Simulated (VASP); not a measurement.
# YbSi2Os2 (I4/mmm) in VASP: single point with r2SCAN

Aim: the single point of YbSi2Os2 with r2SCAN.

All numbers are computed with VASP 6.6.1; they aren't measurements. Logs are shortened: lines on timing, memory, paths and dates and some standing lists are left out, and cuts for length are marked.

### 1 The cell of the first run

The structure is tetragonal, space group I4/mmm (No. 139). Conventional cell: a = 4.168 Å, b = 4.168 Å, c = 9.739 Å, α = 90.00°, β = 90.00°, γ = 90.00°. Within 4.2 Å of Yb (site symmetry 4/mmm) lie 10 Si at 3.19 to 3.65 Å and 8 Os at 3.20 Å and 4 Yb at 4.17 Å. Os (site symmetry -4m2) has 4 Si at 2.41 Å and 4 Os at 2.95 Å within 3.2 Å. Within 3.2 Å of Si (site symmetry 4mm) lie 4 Os at 2.41 Å and 1 Si at 2.43 Å and 4 Yb at 3.19 Å.

### 2 Single point, r2SCAN

POSCAR

```
YbSi2Os2
1.0
    0.0000000000      4.1678130000      0.0000000000
    4.1678130000      0.0000000000      0.0000000000
    2.0839060000      2.0839060000     -4.8694030000
Yb Os Si
1 2 2
Direct
    0.0000000000      0.0000000000      0.0000000000
    0.7500000000      0.2500000000      0.5000000000
    0.2500000000      0.7500000000      0.5000000000
    0.3750000000      0.3750000000      0.2500000000
    0.6250000000      0.6250000000      0.7500000000
```

INCAR.step1

```
ALGO = Normal ; EDIFF = 1E-4
ENCUT = 520 ; GGA = PE
ISMEAR = 0 ; LASPH = T
LCHARG = F ; LREAL = F
LWAVE = T ; NBANDS = 32
NELM = 80 ; PREC = Accurate
SIGMA = 0.0213
```

INCAR.step2

```
ALGO = Normal ; EDIFF = 1E-6
ENCUT = 520 ; ISIF = 2
ISMEAR = 0 ; ISTART = 1
LASPH = T ; LCHARG = F
LMIXTAU = T ; LREAL = F
LWAVE = F ; METAGGA = R2SCAN
NBANDS = 32 ; NELM = 80
PREC = Accurate ; SIGMA = 0.0213
```

KPOINTS

```
k-points
0
Gamma
  6 6 6
```

Potentials or basis: VASP PAW PBE potentials, release 64 (Yb, Os, Si).

Command:

```sh
> cat potpaw_PBE.64/Yb/POTCAR potpaw_PBE.64/Os/POTCAR potpaw_PBE.64/Si/POTCAR > POTCAR
> cp INCAR.step1 INCAR
> mpirun -np 1 vasp_std > vasp.out
> cp INCAR.step2 INCAR
> mpirun -np 1 vasp_std > vasp.out
```

OUTCAR:

```text
EDIFF = 1E-6
   ENCUT = 520
   ISIF = 2
   ISMEAR = 0
   ISTART = 1
   LASPH = T
   LREAL = F
   METAGGA = R2SCAN
   NELM = 80
   PREC = Accurate

 ion  position               nearest neighbor table
   1  0.000  0.000  0.000-   4 3.19   5 3.19   5 3.19   5 3.19   4 3.19   4 3.19   5 3.19   4 3.19
                             3 3.20   2 3.20   3 3.20   2 3.20   2 3.20   3 3.20   3 3.20   2 3.20
   2  0.750  0.250  0.500-   4 2.41   5 2.41   4 2.41   5 2.41   3 2.95   3 2.95   3 2.95   3 2.95
                             1 3.20   1 3.20   1 3.20   1 3.20
   3  0.250  0.750  0.500-   4 2.41   5 2.41   4 2.41   5 2.41   2 2.95   2 2.95   2 2.95   2 2.95
                             1 3.20   1 3.20   1 3.20   1 3.20
   4  0.375  0.375  0.250-   2 2.41   3 2.41   3 2.41   2 2.41   5 2.43   1 3.19   1 3.19   1 3.19
                             1 3.19
   5  0.625  0.625  0.750-   2 2.41   3 2.41   3 2.41   2 2.41   4 2.43   1 3.19   1 3.19   1 3.19
                             1 3.19

  LATTYP: Found a body centered tetragonal cell.
 ALAT       =     4.1678130000
 C/A-ratio  =     2.3366705752

  Lattice vectors:

 A1 = (  -2.0839060000,   2.0839070000,   4.8694030000)
 A2 = (   2.0839070000,  -2.0839060000,   4.8694030000)
 A3 = (   2.0839060000,   2.0839060000,  -4.8694030000)

Analysis of symmetry for initial positions (statically):
=====================================================================
 Subroutine PRICEL returns:
 Original cell was already a primitive cell.

 Routine SETGRP: Setting up the symmetry group for a
 body centered tetragonal supercell.

 Subroutine GETGRP returns: Found 16 space group operations
 (whereof 16 operations were pure point group operations)
 out of a pool of 16 trial point group operations.

The static configuration has the point symmetry D_4h.

Analysis of symmetry for dynamics (positions and initial velocities):
=====================================================================
 Subroutine PRICEL returns:
 Original cell was already a primitive cell.

 Routine SETGRP: Setting up the symmetry group for a
 body centered tetragonal supercell.

 Subroutine GETGRP returns: Found 16 space group operations
 (whereof 16 operations were pure point group operations)
 out of a pool of 16 trial point group operations.

The dynamic configuration has the point symmetry D_4h.

 Subroutine INISYM returns: Found 16 space group operations
 (whereof 16 operations are pure point group operations),
 and found     1 'primitive' translations

----------------------------------------------------------------------------------------

                                     Primitive cell

  volume of cell :      84.5848

  direct lattice vectors                    reciprocal lattice vectors
     0.000000000  4.167813000  0.000000000     0.000000000  0.239933989  0.102681967
     4.167813000  0.000000000  0.000000000     0.239933989  0.000000000  0.102681967
     2.083906000  2.083906000 -4.869403000     0.000000000  0.000000000 -0.205363984

  length of vectors
     4.167813000  4.167813000  5.691784782     0.260982577  0.260982577  0.205363984

  position of ions in fractional coordinates (direct lattice)
     0.000000000  0.000000000  0.000000000
     0.750000000  0.250000000  0.500000000
     0.250000000  0.750000000  0.500000000
     0.375000000  0.375000000  0.250000000
     0.625000000  0.625000000  0.750000000

  ion indices of the primitive-cell ions
   primitive index   ion index
                 1           1
                 2           2
                 3           3
                 4           4
                 5           5

----------------------------------------------------------------------------------------

 KPOINTS: k-points

Automatic generation of k-mesh.
 Grid dimensions read from file:
 generate k-points for:    6    6    6

 Generating k-lattice:

  Cartesian coordinates                     Fractional coordinates (reciprocal lattice)
     0.000000000  0.039988998  0.017113661     0.166666667  0.000000000  0.000000000
     0.039988998  0.000000000  0.017113661     0.000000000  0.166666667  0.000000000
     0.000000000  0.000000000 -0.034227331     0.000000000  0.000000000  0.166666667

  Length of vectors
     0.043497096  0.043497096  0.034227331

  Shift w.r.t. Gamma in fractional coordinates (k-lattice)
     0.000000000  0.000000000  0.000000000

 Subroutine IBZKPT returns following result:
 ===========================================

 Found     30 irreducible k-points:

 Following reciprocal coordinates:
            Coordinates               Weight
  0.000000  0.000000  0.000000      1.000000
  0.166667  0.000000  0.000000      8.000000
  0.333333  0.000000  0.000000      8.000000
  0.500000  0.000000  0.000000      4.000000
  0.166667  0.166667  0.000000      8.000000
  0.333333  0.166667  0.000000     16.000000
[... 16 lines left out ...]
 -0.333333 -0.333333  0.166667      4.000000
 -0.166667 -0.333333  0.166667     16.000000
 [... further k-points ...]
   k-points           NKPTS =     30   k-points in BZ     NKDIM =     30   number of bands    NBANDS=     32
   number of dos      NEDOS =    301   number of ions     NIONS =      5
   total plane-waves  NPLWV =  43008
   dimension x,y,z NGX =    32 NGY =   32 NGZ =   42
   dimension x,y,z NGXF=    64 NGYF=   64 NGZF=   84
   ions per type =               1   2   2
   NGX,Y,Z   is equivalent  to a cutoff of  12.76, 12.76, 12.27 a.u.
   NGXF,Y,Z  is equivalent  to a cutoff of  25.53, 25.53, 24.53 a.u.
 SYSTEM =  unknown system
   PREC   = accura    normal or accurate (medium, high low for compatibility)
   ISTART =      1    job   : 0-new  1-cont  2-samecut
   ICHARG =      0    charge: 1-file 2-atom 10-const
   ISPIN  =      1    spin polarized calculation?
   LNONCOLLINEAR =      F non collinear calculations
   LSORBIT =      F    spin-orbit coupling
   LASPH  =      T    aspherical Exc in radial PAW
   ENCUT  =  520.0 eV  38.22 Ry    6.18 a.u.   7.75  7.75 10.58*2*pi/ulx,y,z
   NELM   =     80;   NELMIN=  2; NELMDL=  0     # of ELM steps
   EDIFF  = 0.1E-05   stopping-criterion for ELM
   LREAL  =      F    real-space projection
   EDIFFG = 0.1E-04   stopping-criterion for IOM
   NSW    =      0    number of steps for IOM
   IBRION =     -1    ionic relax: 0-MD 1-quasi-New 2-CG
   NFREE  =      0    steps in history (QN), initial steepest desc. (CG)
   ISIF   =      2    stress and relaxation
   ISYM   =      2    0-nonsym 1-usesym 2-fastsym
   POTIM  = 0.5000    time-step for ionic-motion
   TEBEG  =    0.0;   TEEND  =   0.0 temperature during run
   PSTRESS=    0.0 pullay stress
   NELECT =      48.0000    total number of electrons
   NUPDOWN=      -1.0000    fix difference up-down
   EMIN   =  10.00;   EMAX   =-10.00  energy-range for DOS
   EFERMI =   0.00;   METHOD = LEGACY
   ISMEAR =     0;   SIGMA  =   0.02  broadening in eV -4-tet -1-fermi 0-gaus
   EFERMI_NEDOS =   21; number of points for ismear=-14 and -15
   IALGO  =     38    algorithm
   IMIX   =      4    mixing-type and parameters
     AMIX     =   0.40;   BMIX     =  1.00
     AMIX_MAG =   1.60;   BMIX_MAG =  1.00
  volume/ion in A,a.u.               =      16.92       114.16
  Fermi-wavevector in a.u.,A,eV,Ry     =   1.355370  2.561278 24.994279  1.837028
  Thomas-Fermi vector in A             =   2.482463
   LORBIT       =      0    0 simple, 1 ext, 2 COOP (PROOUT), +10 PAW based schemes
   METAGGA = R2SCAN    functional components
   LHFCALC =     F    Hartree Fock is set to
   AEXX    =    0.0000 exact exchange contribution
   IVDW    =     0    specifies the selected vdW correction
   LEPSILON=     F    determine dielectric tensor
   LRPA    =     F    only Hartree local field effects (RPA)
 non-spin polarized calculation
 Gauss-broadening in eV      SIGMA  =   0.02
  energy-cutoff  :      520.00
  volume of cell :       84.58
 maximum number of plane-waves:      2302
   NGX = 15   NGY = 15   NGZ = 21

 number of electron      48.0000008 magnetization

 Free energy of the ion-electron system (eV)
  ---------------------------------------------------
  ext. energy  EPLUGINS =         0.00000000
  ---------------------------------------------------
  free energy    TOTEN  =      -162.51465870 eV

  energy without entropy =     -162.51298196  energy(sigma->0) =     -162.51382033

 E-fermi :   6.4715     XC(G=0): -12.7745

 val. band max:        6.4675517351   @ k =   0.5000   0.5000   0.0000
 cond. band min:       6.4786817246   @ k =   0.0000   0.0000   0.0000
 fundamental gap:      0.0111299895
 Fermi energy:         6.4715274950

 k-point     1 :       0.0000    0.0000    0.0000
  band No.  band energies     occupation
      1     -46.4324      2.00000
      2     -18.0914      2.00000
      3     -18.0914      2.00000
      4     -18.0382      2.00000
      5      -5.1472      2.00000
      6      -1.5211      2.00000
[... 24 lines left out ...]
     31      11.4715      0.00000
     32      12.1293      0.00000

 k-point     2 :       0.1667    0.0000    0.0000
  band No.  band energies     occupation
      1     -46.4321      2.00000
      2     -18.1080      2.00000
      3     -18.0894      2.00000
      4     -18.0382      2.00000
      5      -4.8300      2.00000
      6      -1.5411      2.00000
[... 24 lines left out ...]
     31      12.3869      0.00000
     32      12.6272      0.00000
[... 733 lines left out ...]
     31      12.0658      0.00000
     32      12.2746      0.00000

 k-point    24 :      -0.1667   -0.3333    0.1667
  band No.  band energies     occupation
      1     -46.4312      2.00000
      2     -18.1368      2.00000
      3     -18.1002      2.00000
      4     -18.0407      2.00000
      5      -3.2655      2.00000
      6      -2.4354      2.00000
[... 24 lines left out ...]
     31      11.8705      0.00000
     32      12.5216      0.00000

 [... further k-points ...]

------------------------ aborting loop because EDIFF is reached ----------------------------------------

  FORCE on cell =-STRESS in cart. coord.  units (eV):
  Direction    XX          YY          ZZ          XY          YZ          ZX
  --------------------------------------------------------------------------------------
  -------------------------------------------------------------------------------------
  Total       -1.8868698     -1.8868698     -1.2894050     -0.0000000     -0.0000001     -0.0000001
  in kB      -35.7404776    -35.7404776    -24.4234915     -0.0000000     -0.0000025     -0.0000025
  external PRESSURE =     -31.9681489 kB  Pullay stress =       0.0000000 kB

 VOLUME and BASIS-vectors are now :
 -----------------------------------------------------------------------------
  energy-cutoff  :      520.00
  volume of cell :       84.58
      direct lattice vectors                 reciprocal lattice vectors
     0.000000000  4.167813000  0.000000000     0.000000000  0.239933989  0.102681967
     4.167813000  0.000000000  0.000000000     0.239933989  0.000000000  0.102681967
     2.083906000  2.083906000 -4.869403000     0.000000000  0.000000000 -0.205363984

 POSITION                                       TOTAL-FORCE (eV/Angst)
 -----------------------------------------------------------------------------------
      0.00000      0.00000      0.00000        -0.000000     -0.000000      0.000000
      2.08391      4.16781     -2.43470         0.000000      0.000000      0.000000
      4.16781      2.08391     -2.43470         0.000000     -0.000000      0.000000
      2.08391      2.08391     -1.21735        -0.000000     -0.000000     -0.854672
      4.16781      4.16781     -3.65205         0.000000      0.000000      0.854672
 -----------------------------------------------------------------------------------
    total drift:                                0.000000     -0.000000     -0.000000

  FREE ENERGIE OF THE ION-ELECTRON SYSTEM (eV)
  ---------------------------------------------------
  free  energy   TOTEN  =      -162.5146586977 eV

  energy  without entropy=     -162.5129819600  energy(sigma->0) =     -162.51382033
```

Run time: 33 min. Hardware: 1 thread of AMD EPYC 7R43 (Zen 3), shared host; peak memory 0.23 GiB.

Results:

- Free energy: -162.5147 eV
- Pressure: -3.2 GPa
- Largest force: 0.855 eV/Å
- Band gap on the k mesh: zero (band 24 reaches 7.19 eV, above the bottom of band 25 at 6.25 eV)

Forces on the atoms (eV/Å):
```
Yb   0.000  0.000  0.000
Os   0.000  0.000  0.000
Os   0.000  0.000  0.000
Si   0.000  0.000 -0.855
Si   0.000  0.000  0.855
```

Stress tensor (GPa, compression positive):
```
-3.57  0.00  0.00
 0.00 -3.57  0.00
 0.00  0.00 -2.44
```

Caveat: the PAW data sets were made with another functional, which shifts forces and pressure a little; spin-orbit coupling is left out, which moves the levels of the heavy elements; without U or exact exchange the f levels are misplaced, which can shift volumes.
